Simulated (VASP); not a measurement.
# BiB with PBE: from relaxation to properties

Wanted: the relaxed cell of BiB and its properties. The steps: first try, rough relaxation of the start cell, full relaxation (PBE), second relaxation, density, ELF and potential (PBE), bands along the symmetry lines (PBE), density of states (PBE) and band structure (PBE + SOC). The cell is invented: it takes the structure of a Materials Project entry for YAl (space group 221 there), with all of its atoms replaced by other elements, volume scaled by an estimate. It may not be a known or stable phase.

Main program and level: VASP 6.6.1; PBE; plane waves and PAW (Bi_d, B), in the first sound run; inputs show where later runs differ.

Most raw output is cut from this account.

The structure was built from a prototype and need not be the compound's stable phase.

**1. The starting structure**

Before any relaxation, the start is as follows. The structure is cubic, space group Pm-3m (No. 221). The conventional cell has a = 3.254 Å, b = 3.254 Å, c = 3.254 Å, α = 90.00°, β = 90.00°, γ = 90.00°. Nearest to Bi lie 8 B at 2.82 Å. Nearest to B lie 8 Bi at 2.82 Å. It derives from YAl. It takes the structure of a Materials Project entry for YAl (space group 221 there), with all of its atoms replaced by other elements, volume scaled by an estimate. Farther neighbours are not listed.

**2. First try**

This run is made with a changed input; what comes of it follows.

INCAR reads:

```
SYSTEM = BiB
PREC = Accurate
ENCUT = 420
EDIFF = 1E-06
NELM = 55
ISMEAR = -1
SIGMA = 0.05
LREAL = .FALSE.
ALGO = Normal
GGA = PE
NBANDS = 15
LORBIT = 11
LWAVE = .FALSE.
LCHARG = .FALSE.
IBRION = 2
NSW = 3
ISIF = 3
EDIFFG = -0.01
```

POSCAR reads:

```
BiB
1.0
    3.2544900000      0.0000000000      0.0000000000
    0.0000000000      3.2544900000      0.0000000000
    0.0000000000      0.0000000000      3.2544900000
Bi B
1 1
Direct
    0.5000000000      0.5000000000      0.5000000000
    0.0000000000      0.0000000000      0.0000000000
```

KPOINTS reads:

```
Automatic mesh
0
Gamma
7 7 7
0 0 0
```

Potentials, in the order of the species: Bi_d and B (PBE family, release 64).

Command:

```
$ mpirun -np 1 vasp_std
```

Run time: 5.6 s. Hardware: 1 MPI rank of Intel Xeon 6975P-C (Granite Rapids), shared host; peak memory 0.13 GiB.

The run converged. In volume (within 0.3 %) and energy (within 2 meV an atom) it ends like the sound relaxation.

Settings moved from the usual: NELM = 55 and NSW = 3.

**3. Rough relaxation of the start cell**

The start is only an estimate, so a cheap relaxation brings it near a minimum before any careful run.

INCAR reads:

```
SYSTEM = BiB
PREC = Normal
ENCUT = 420
EDIFF = 1E-05
NELM = 60
ISMEAR = -1
SIGMA = 0.05
LREAL = .FALSE.
ALGO = Fast
GGA = PE
NBANDS = 15
LORBIT = 11
LWAVE = .FALSE.
LCHARG = .FALSE.
IBRION = 2
NSW = 40
ISIF = 3
EDIFFG = -0.04
```

POSCAR is that of step 2.

KPOINTS reads:

```
Automatic mesh
0
Gamma
5 5 5
0 0 0
```

Command:

```
$ mpirun -np 1 vasp_std
```

It took 3 s on 1 MPI rank; peak memory 0.11 GiB.

The k-mesh is coarse for a metal. This relaxation is a rough one on cheap settings, only to bring the start near its minimum. After so large a change of volume the plane waves of the start cell no longer fit, so the final stress carries a basis-set error. The run keeps the 48 symmetry operations of its start, so it cannot find a distortion of lower symmetry.

Relaxation path:

| step | energy less that of the first step (eV) | largest force (eV/Å) | pressure (GPa) | volume (Å³) |
| --- | --- | --- | --- | --- |
| 1 | 0.0000 | 0.0000 | 8.25 | 34.47 |
| 2 | -0.0903 | 0.0000 | -1.11 | 39.09 |
| 3 | -0.0917 | 0.0000 | 0.38 | 38.37 |
| 4 | -0.0918 | 0.0000 | 0.34 | 38.55 |
| 5 | -0.0914 | 0.0000 | -0.36 | 38.82 |
| 6 | -0.0917 | 0.0000 | -0.49 | 38.68 |
| 7 | -0.0916 | 0.0000 | 0.25 | 38.35 |

| conventional cell, symmetrised | before | after | change |
| --- | --- | --- | --- |
| a (Å) | 3.254 | 3.372 | +3.6 % |
| b (Å) | 3.254 | 3.372 | +3.6 % |
| c (Å) | 3.254 | 3.372 | +3.6 % |
| volume (Å³/atom) | 17.24 | 19.18 | +11.3 % |

The relaxed structure:

```xyz
2
Lattice="3.3723 0.0000 0.0000 0.0000 3.3723 0.0000 0.0000 0.0000 3.3723" Properties=species:S:1:pos:R:3 pbc="T T T"
Bi    1.6862    1.6862    1.6862
B     0.0000    0.0000    0.0000
```

This step gave:

| Property | Result |
| --- | --- |
| electrons | 18 |
| bands | 15 |
| irreducible k-points | 10 |
| symmetry operations | 48 |
| free energy (TOTEN) | -7.243 eV |
| energy at zero smearing | -7.229 eV |
| Fermi energy | 7.845 eV |
| pressure | 0.2533 GPa |
| metallic, judged on the points sampled | yes |
| SCF cycles over all ionic steps | 55 |

It ends with forces that vanish by symmetry and a pressure of 0.25 GPa.

**4. Full relaxation (PBE)**

Properties are meant for the cell that this level of theory prefers, so cell and atoms are relaxed first (ISIF = 3) until forces and stress are small; EDIFFG sets the threshold.

INCAR reads:

```
SYSTEM = BiB
PREC = Accurate
ENCUT = 420
EDIFF = 1E-06
NELM = 100
ISMEAR = -1
SIGMA = 0.05
LREAL = .FALSE.
ALGO = Normal
GGA = PE
NBANDS = 15
LORBIT = 11
LWAVE = .FALSE.
LCHARG = .FALSE.
IBRION = 2
NSW = 60
ISIF = 3
EDIFFG = -0.01
```

POSCAR reads:

```
BiB
1.0
    3.3723349415      0.0000000000      0.0000000000
    0.0000000000      3.3723349415      0.0000000000
    0.0000000000      0.0000000000      3.3723349415
Bi B
1 1
Direct
    0.5000000000      0.5000000000      0.5000000000
    0.0000000000      0.0000000000      0.0000000000
```

KPOINTS reads:

```
Automatic mesh
0
Gamma
7 7 7
0 0 0
```

Command:

```
$ mpirun -np 1 vasp_std
```

Wall time 5.2 s (1 MPI rank); peak memory 0.14 GiB.

Relaxation path:

| step | energy less that of the first step (eV) | largest force (eV/Å) | pressure (GPa) | volume (Å³) |
| --- | --- | --- | --- | --- |
| 1 | 0.0000 | 0.0000 | -0.76 | 38.35 |
| 2 | -0.0009 | 0.0000 | 0.18 | 37.85 |
| 3 | -0.0009 | 0.0000 | -0.02 | 37.95 |

| conventional cell, symmetrised | before | after | change |
| --- | --- | --- | --- |
| a (Å) | 3.372 | 3.360 | -0.4 % |
| b (Å) | 3.372 | 3.360 | -0.4 % |
| c (Å) | 3.372 | 3.360 | -0.4 % |
| volume (Å³/atom) | 19.18 | 18.97 | -1.1 % |

Final coordinates:

```xyz
2
Lattice="3.3605 0.0000 0.0000 0.0000 3.3605 0.0000 0.0000 0.0000 3.3605" Properties=species:S:1:pos:R:3 pbc="T T T"
Bi    1.6802    1.6802    1.6802
B     0.0000    0.0000    0.0000
```

Numbers from this step:

```yaml
irreducible_k_points: 20
free_energy_toten: -7.430 eV
energy_at_zero_smearing: -7.422 eV
fermi_energy: 8.232 eV
pressure: -0.01970 GPa
scf_cycles_over_all_ionic_steps: 25
```

It ends with forces that vanish by symmetry and a pressure of -0.02 GPa.

**5. Second relaxation**

The basis stayed that of the start cell while the cell moved. A rerun from the cell reached resets it; the error of the finite cutoff stays.

INCAR is that of step 4.

POSCAR reads:

```
BiB
1.0
    3.3604657922      0.0000000000      0.0000000000
    0.0000000000      3.3604657922      0.0000000000
    0.0000000000      0.0000000000      3.3604657922
Bi B
1 1
Direct
    0.5000000000      0.5000000000      0.5000000000
    0.0000000000      0.0000000000      0.0000000000
```

KPOINTS is that of step 4.

Command:

```
$ mpirun -np 1 vasp_std
```

The job ended after 2.6 s (1 MPI rank; peak memory 0.13 GiB).

Little changed from the start: no atom moved by 0.005 Å and no cell edge by 0.1 %.

This step gave:

```
energy at zero smearing         : -7.421 eV
pressure                        : -0.04408 GPa
SCF cycles over all ionic steps : 11
```

It ends with forces that vanish by symmetry and a pressure of -0.04 GPa. The volume moved by under 0.01 %: the run met its threshold at the first step.

**6. Density, ELF and potential (PBE)**

A single point on the relaxed cell gives a clean self-consistent state, with density, ELF and potential written out.

Changes to INCAR since step 5:

```diff
@@ -13,6 +13,5 @@
 LWAVE = .FALSE.
-LCHARG = .FALSE.
-IBRION = 2
-NSW = 60
-ISIF = 3
-EDIFFG = -0.01
+LCHARG = .TRUE.
+ISIF = 2
+LELF = .TRUE.
+LVHAR = .TRUE.
```

POSCAR is that of step 5.

KPOINTS is that of step 5.

Command:

```
$ mpirun -np 1 vasp_std
```

It took 2.8 s on 1 MPI rank; peak memory 0.13 GiB.

This step gave:

- SCF cycles: 11

Valence electrons inside each PAW sphere by angular momentum. Sphere charges, by row:

| atom | s (e) | p (e) | d (e) | tot (e) |
| --- | --- | --- | --- | --- |
| Bi1 | 1.568 | 1.198 | 9.959 | 12.73 |
| B2 | 0.824 | 0.647 | 0 | 1.472 |

Valence density in the ac plane at fractional y = 0.000, with atoms of B within 0.2 Å of it. It is the smooth field of the valence electrons, not physical close to the nuclei.

Values in e/Å³, 14 rows by 14 columns, each cell a mean:
```
0.40 0.51 0.54 0.41 0.25 0.15 0.11 0.10 0.11 0.17 0.28 0.44 0.55 0.49
0.55 0.55 0.48 0.35 0.22 0.14 0.11 0.10 0.11 0.16 0.24 0.37 0.49 0.55
0.46 0.43 0.35 0.26 0.19 0.14 0.11 0.11 0.12 0.15 0.20 0.28 0.37 0.44
0.29 0.27 0.24 0.19 0.16 0.13 0.12 0.12 0.12 0.14 0.16 0.20 0.24 0.28
0.17 0.17 0.16 0.14 0.13 0.13 0.13 0.13 0.13 0.13 0.14 0.15 0.16 0.17
0.11 0.11 0.11 0.12 0.12 0.13 0.14 0.14 0.14 0.13 0.12 0.12 0.11 0.11
0.09 0.10 0.10 0.11 0.12 0.13 0.14 0.15 0.14 0.13 0.12 0.11 0.10 0.10
0.11 0.11 0.11 0.11 0.12 0.13 0.14 0.14 0.14 0.13 0.12 0.11 0.11 0.11
0.15 0.15 0.14 0.14 0.13 0.13 0.13 0.13 0.13 0.13 0.13 0.14 0.14 0.15
0.26 0.25 0.22 0.18 0.15 0.13 0.12 0.12 0.12 0.13 0.16 0.19 0.22 0.25
0.43 0.40 0.33 0.25 0.18 0.14 0.11 0.11 0.12 0.14 0.19 0.26 0.35 0.41
0.55 0.53 0.46 0.33 0.22 0.14 0.11 0.10 0.11 0.16 0.24 0.35 0.48 0.54
0.43 0.52 0.53 0.40 0.25 0.15 0.11 0.10 0.11 0.17 0.27 0.43 0.55 0.51
0.26 0.43 0.55 0.43 0.26 0.15 0.11 0.09 0.11 0.17 0.29 0.46 0.55 0.40
```
Columns run along a (3.4 Å), rows up along c (3.4 Å). Atoms in or near the plane, at fractional coordinates: B at (0.00, 0.00).

ELF in the ac plane at fractional y = 0.000, with atoms of B within 0.2 Å of it. It is the smooth field of the valence electrons, not physical close to the nuclei.

Values, 14 rows by 14 columns, each cell a mean:
```
0.20 0.38 0.66 0.77 0.66 0.37 0.18 0.13 0.20 0.44 0.69 0.76 0.63 0.33
0.55 0.65 0.76 0.76 0.59 0.33 0.18 0.14 0.19 0.38 0.63 0.77 0.75 0.63
0.75 0.77 0.76 0.67 0.48 0.27 0.18 0.15 0.18 0.31 0.52 0.69 0.77 0.76
0.71 0.69 0.62 0.50 0.34 0.23 0.18 0.16 0.18 0.25 0.37 0.52 0.63 0.69
0.45 0.43 0.37 0.30 0.23 0.19 0.18 0.17 0.18 0.20 0.25 0.31 0.38 0.44
0.20 0.20 0.19 0.18 0.18 0.18 0.18 0.18 0.18 0.18 0.18 0.18 0.19 0.20
0.13 0.13 0.14 0.15 0.17 0.17 0.18 0.18 0.18 0.17 0.16 0.15 0.14 0.13
0.18 0.18 0.18 0.18 0.18 0.18 0.18 0.18 0.18 0.18 0.18 0.18 0.18 0.18
0.39 0.37 0.32 0.27 0.22 0.19 0.18 0.17 0.18 0.19 0.23 0.27 0.33 0.37
0.67 0.65 0.58 0.46 0.32 0.22 0.18 0.17 0.18 0.23 0.34 0.48 0.59 0.66
0.76 0.77 0.75 0.65 0.46 0.27 0.18 0.15 0.18 0.30 0.50 0.67 0.76 0.77
0.60 0.68 0.77 0.75 0.58 0.32 0.18 0.14 0.19 0.37 0.62 0.76 0.76 0.66
0.25 0.43 0.68 0.77 0.65 0.37 0.18 0.13 0.20 0.43 0.69 0.77 0.65 0.38
0.07 0.25 0.60 0.76 0.67 0.39 0.18 0.13 0.20 0.45 0.71 0.75 0.55 0.20
```
Columns run along a (3.4 Å), rows up along c (3.4 Å). Atoms in or near the plane, at fractional coordinates: B at (0.00, 0.00).

Electrostatic potential energy in the ac plane at fractional y = 0.000, with atoms of B within 0.2 Å of it. With pseudopotentials it is smooth inside the atoms' cores, unlike the true potential.

Ten even steps from '_' (-31 eV) to '@' (3 eV):
```
@@++__::##%%@@@@@@@@@@@@%%##::__++
______++%%@@@@@@@@@@@@@@@@%%++____
..::++##%%@@@@@@@@@@@@@@@@%%##++::
**##%%%%@@@@@@@@@@@@@@@@@@@@%%%%##
%%%%@@@@@@@@@@@@@@@@@@@@@@@@@@@@%%
@@@@@@@@@@@@@@@@@@@@@@@@@@@@@@@@@@
@@@@@@@@@@@@@@@@@@@@@@@@@@@@@@@@@@
@@@@@@@@@@@@@@@@@@@@@@@@@@@@@@@@@@
@@@@@@@@@@@@@@@@@@@@@@@@@@@@@@@@@@
@@@@@@@@@@@@@@@@@@@@@@@@@@@@@@@@@@
@@@@@@@@@@@@@@@@@@@@@@@@@@@@@@@@@@
%%%%@@@@@@@@@@@@@@@@@@@@@@@@@@@@%%
**##%%%%@@@@@@@@@@@@@@@@@@@@%%%%##
..::++##%%@@@@@@@@@@@@@@@@%%##++::
______++%%@@@@@@@@@@@@@@@@%%++____
@@++__::##%%@@@@@@@@@@@@%%##::__++
@@@@__..**%%@@@@@@@@@@@@%%**..__@@
```
Columns run along a (3.4 Å; values clipped at the 3rd and 97th percentile), rows up along c (3.4 Å). Atoms in or near the plane, at fractional coordinates: B at (0.00, 0.00).

In this run the pressure is -0.04 GPa, small enough to go on; single stress components reach 0.04 GPa.

**7. Bands along the symmetry lines (PBE)**

Levels along the symmetry lines show where the bands peak and cross; KPOINTS_OPT computes them in the converged potential.

INCAR reads:

```
SYSTEM = BiB
PREC = Accurate
ENCUT = 420
EDIFF = 1E-06
NELM = 100
ISMEAR = -1
SIGMA = 0.05
LREAL = .FALSE.
ALGO = Normal
GGA = PE
NBANDS = 21
LORBIT = 11
LWAVE = .FALSE.
LCHARG = .FALSE.
```

POSCAR is that of step 6.

KPOINTS is that of step 6.

KPOINTS_OPT reads:

```
Line mode
16
Line-mode
Reciprocal
  0.00000000   0.00000000   0.00000000 GAMMA
  0.00000000   0.50000000   0.00000000 X

  0.00000000   0.50000000   0.00000000 X
  0.50000000   0.50000000   0.00000000 M

  0.50000000   0.50000000   0.00000000 M
  0.00000000   0.00000000   0.00000000 GAMMA

  0.00000000   0.00000000   0.00000000 GAMMA
  0.50000000   0.50000000   0.50000000 R

  0.50000000   0.50000000   0.50000000 R
  0.00000000   0.50000000   0.00000000 X

  0.50000000   0.50000000   0.00000000 M
  0.50000000   0.50000000   0.50000000 R
```

Command:

```
$ mpirun -np 1 vasp_std
```

Wall time 9.6 s (1 MPI rank); peak memory 0.15 GiB.

Spin-orbit coupling is off here; it can split and shift levels that hold much weight on Bi by tenths of an eV or more.

Numbers from this step:

```yaml
bands: 21
pressure: -0.03106 GPa
```

Electronic bands along the path, in eV, zero at the Fermi level; # counts the bands kept in this run:

| point | #1 | #2 | #3 | #4 | #5 | #6 | #7 | #8 |
| --- | --- | --- | --- | --- | --- | --- | --- | --- |
| Γ | -14.35 | -2.89 | -0.98 | -0.98 | -0.98 | 5.42 | 5.42 | 7.38 |
| 0.53 of the way | -13.49 | -6.26 | -0.01 | -0.01 | 0.00 | 4.49 | 5.49 | 5.49 |
| X | -12.24 | -8.76 | 1.55 | 1.70 | 1.70 | 2.00 | 3.09 | 3.09 |
| 0.53 of the way | -11.42 | -7.81 | -2.97 | -2.31 | 1.91 | 4.02 | 4.19 | 4.57 |
| M | -10.33 | -5.59 | -5.59 | -5.57 | 2.10 | 5.01 | 5.01 | 5.09 |
| 0.47 of the way | -12.64 | -6.03 | -4.06 | 0.67 | 0.80 | 2.75 | 5.04 | 5.75 |
| Γ | -14.35 | -2.89 | -0.98 | -0.98 | -0.98 | 5.42 | 5.42 | 7.38 |
| 0.53 of the way | -11.80 | -5.72 | -3.04 | -3.04 | 0.02 | 2.84 | 2.84 | 5.22 |
| R | -8.67 | -4.36 | -2.51 | -2.51 | -2.51 | -1.46 | -1.46 | -1.46 |
| 0.47 of the way | -10.63 | -6.91 | -2.68 | -2.34 | -0.75 | -0.45 | 3.46 | 4.43 |
| X | -12.24 | -8.76 | 1.55 | 1.70 | 1.70 | 2.00 | 3.09 | 3.09 |
| jump to M | -10.33 | -5.59 | -5.59 | -5.57 | 2.10 | 5.01 | 5.01 | 5.09 |
| 0.53 of the way | -9.59 | -5.05 | -4.55 | -4.55 | 0.07 | 0.19 | 1.67 | 1.67 |
| R | -8.67 | -4.36 | -2.51 | -2.51 | -2.51 | -1.46 | -1.46 | -1.46 |

Of the projections kept (Bi, B), the largest for each band there, as a share of the weight inside these atoms' spheres; weight between the spheres isn't counted:

| point | #1 | #2 | #3 | #4 | #5 | #6 | #7 | #8 |
| --- | --- | --- | --- | --- | --- | --- | --- | --- |
| Γ | Bi 0.89 | B 0.61 | Bi 0.51 | Bi 0.51 | Bi 0.51 | Bi 1.00 | Bi 1.00 | Bi 0.55 |
| X | Bi 0.97 | B 0.59 | B 0.66 | B 0.92 | B 0.92 | Bi 0.51 | Bi 1.00 | Bi 1.00 |
| M | Bi 1.00 | Bi 0.71 | Bi 0.71 | B 0.92 | B 1.00 | B 0.58 | B 0.58 | Bi 1.00 |
| Γ | Bi 0.89 | B 0.61 | Bi 0.51 | Bi 0.51 | Bi 0.51 | Bi 1.00 | Bi 1.00 | Bi 0.55 |
| R | Bi 1.00 | B 1.00 | Bi 1.00 | Bi 1.00 | Bi 1.00 | B 0.82 | B 0.82 | B 0.82 |
| X | Bi 0.97 | B 0.59 | B 0.66 | B 0.92 | B 0.92 | Bi 0.51 | Bi 1.00 | Bi 1.00 |

There is no gap at this level.

**8. Density of states (PBE)**

Here the states are counted by energy and projected on the atoms. The mesh is finer than in the run before.

Changes to INCAR since step 7:

```diff
@@ -5,3 +5,3 @@
 NELM = 100
-ISMEAR = -1
+ISMEAR = -5
 SIGMA = 0.05
@@ -14 +14,2 @@
 LCHARG = .FALSE.
+NEDOS = 2001
```

POSCAR is that of step 7.

KPOINTS reads:

```
Automatic mesh
0
Gamma
10 10 10
0 0 0
```

Command:

```
$ mpirun -np 1 vasp_std
```

The job ended after 8 s (1 MPI rank; peak memory 0.15 GiB).

With tetrahedra the forces and stress of a metal are not exact derivatives of the energy.

Numbers from this step:

```
SCF cycles                                           : 13
irreducible k-points                                 : 56
free energy (TOTEN)                                  : -7.416 eV
Fermi energy                                         : 7.898 eV
pressure                                             : 0.2452 GPa
DOS at the Fermi level, one point of the energy grid : 1.202 states/eV/cell
```

[end of part 1 of 2]

[Lines on the potential files, build, host, timing and source positions are cut from VASP's logs without a mark.]

[Logs are printed without paths, hosts, clocks, repeated set-up lines and the standing remarks that a program may print on its own settings, such as how far it seeks lower states.]

[Hosts, paths, dates, database ids (printed as entryN), source tags and the programs' standing remarks are cut or masked in the printed files.]

[A measured line is paired with the nearest computed mode of its activity, which favours agreement.]

[In band tables of VASP the shares of atoms and orbitals are scaled to a sum of 1 inside the atoms' spheres.]
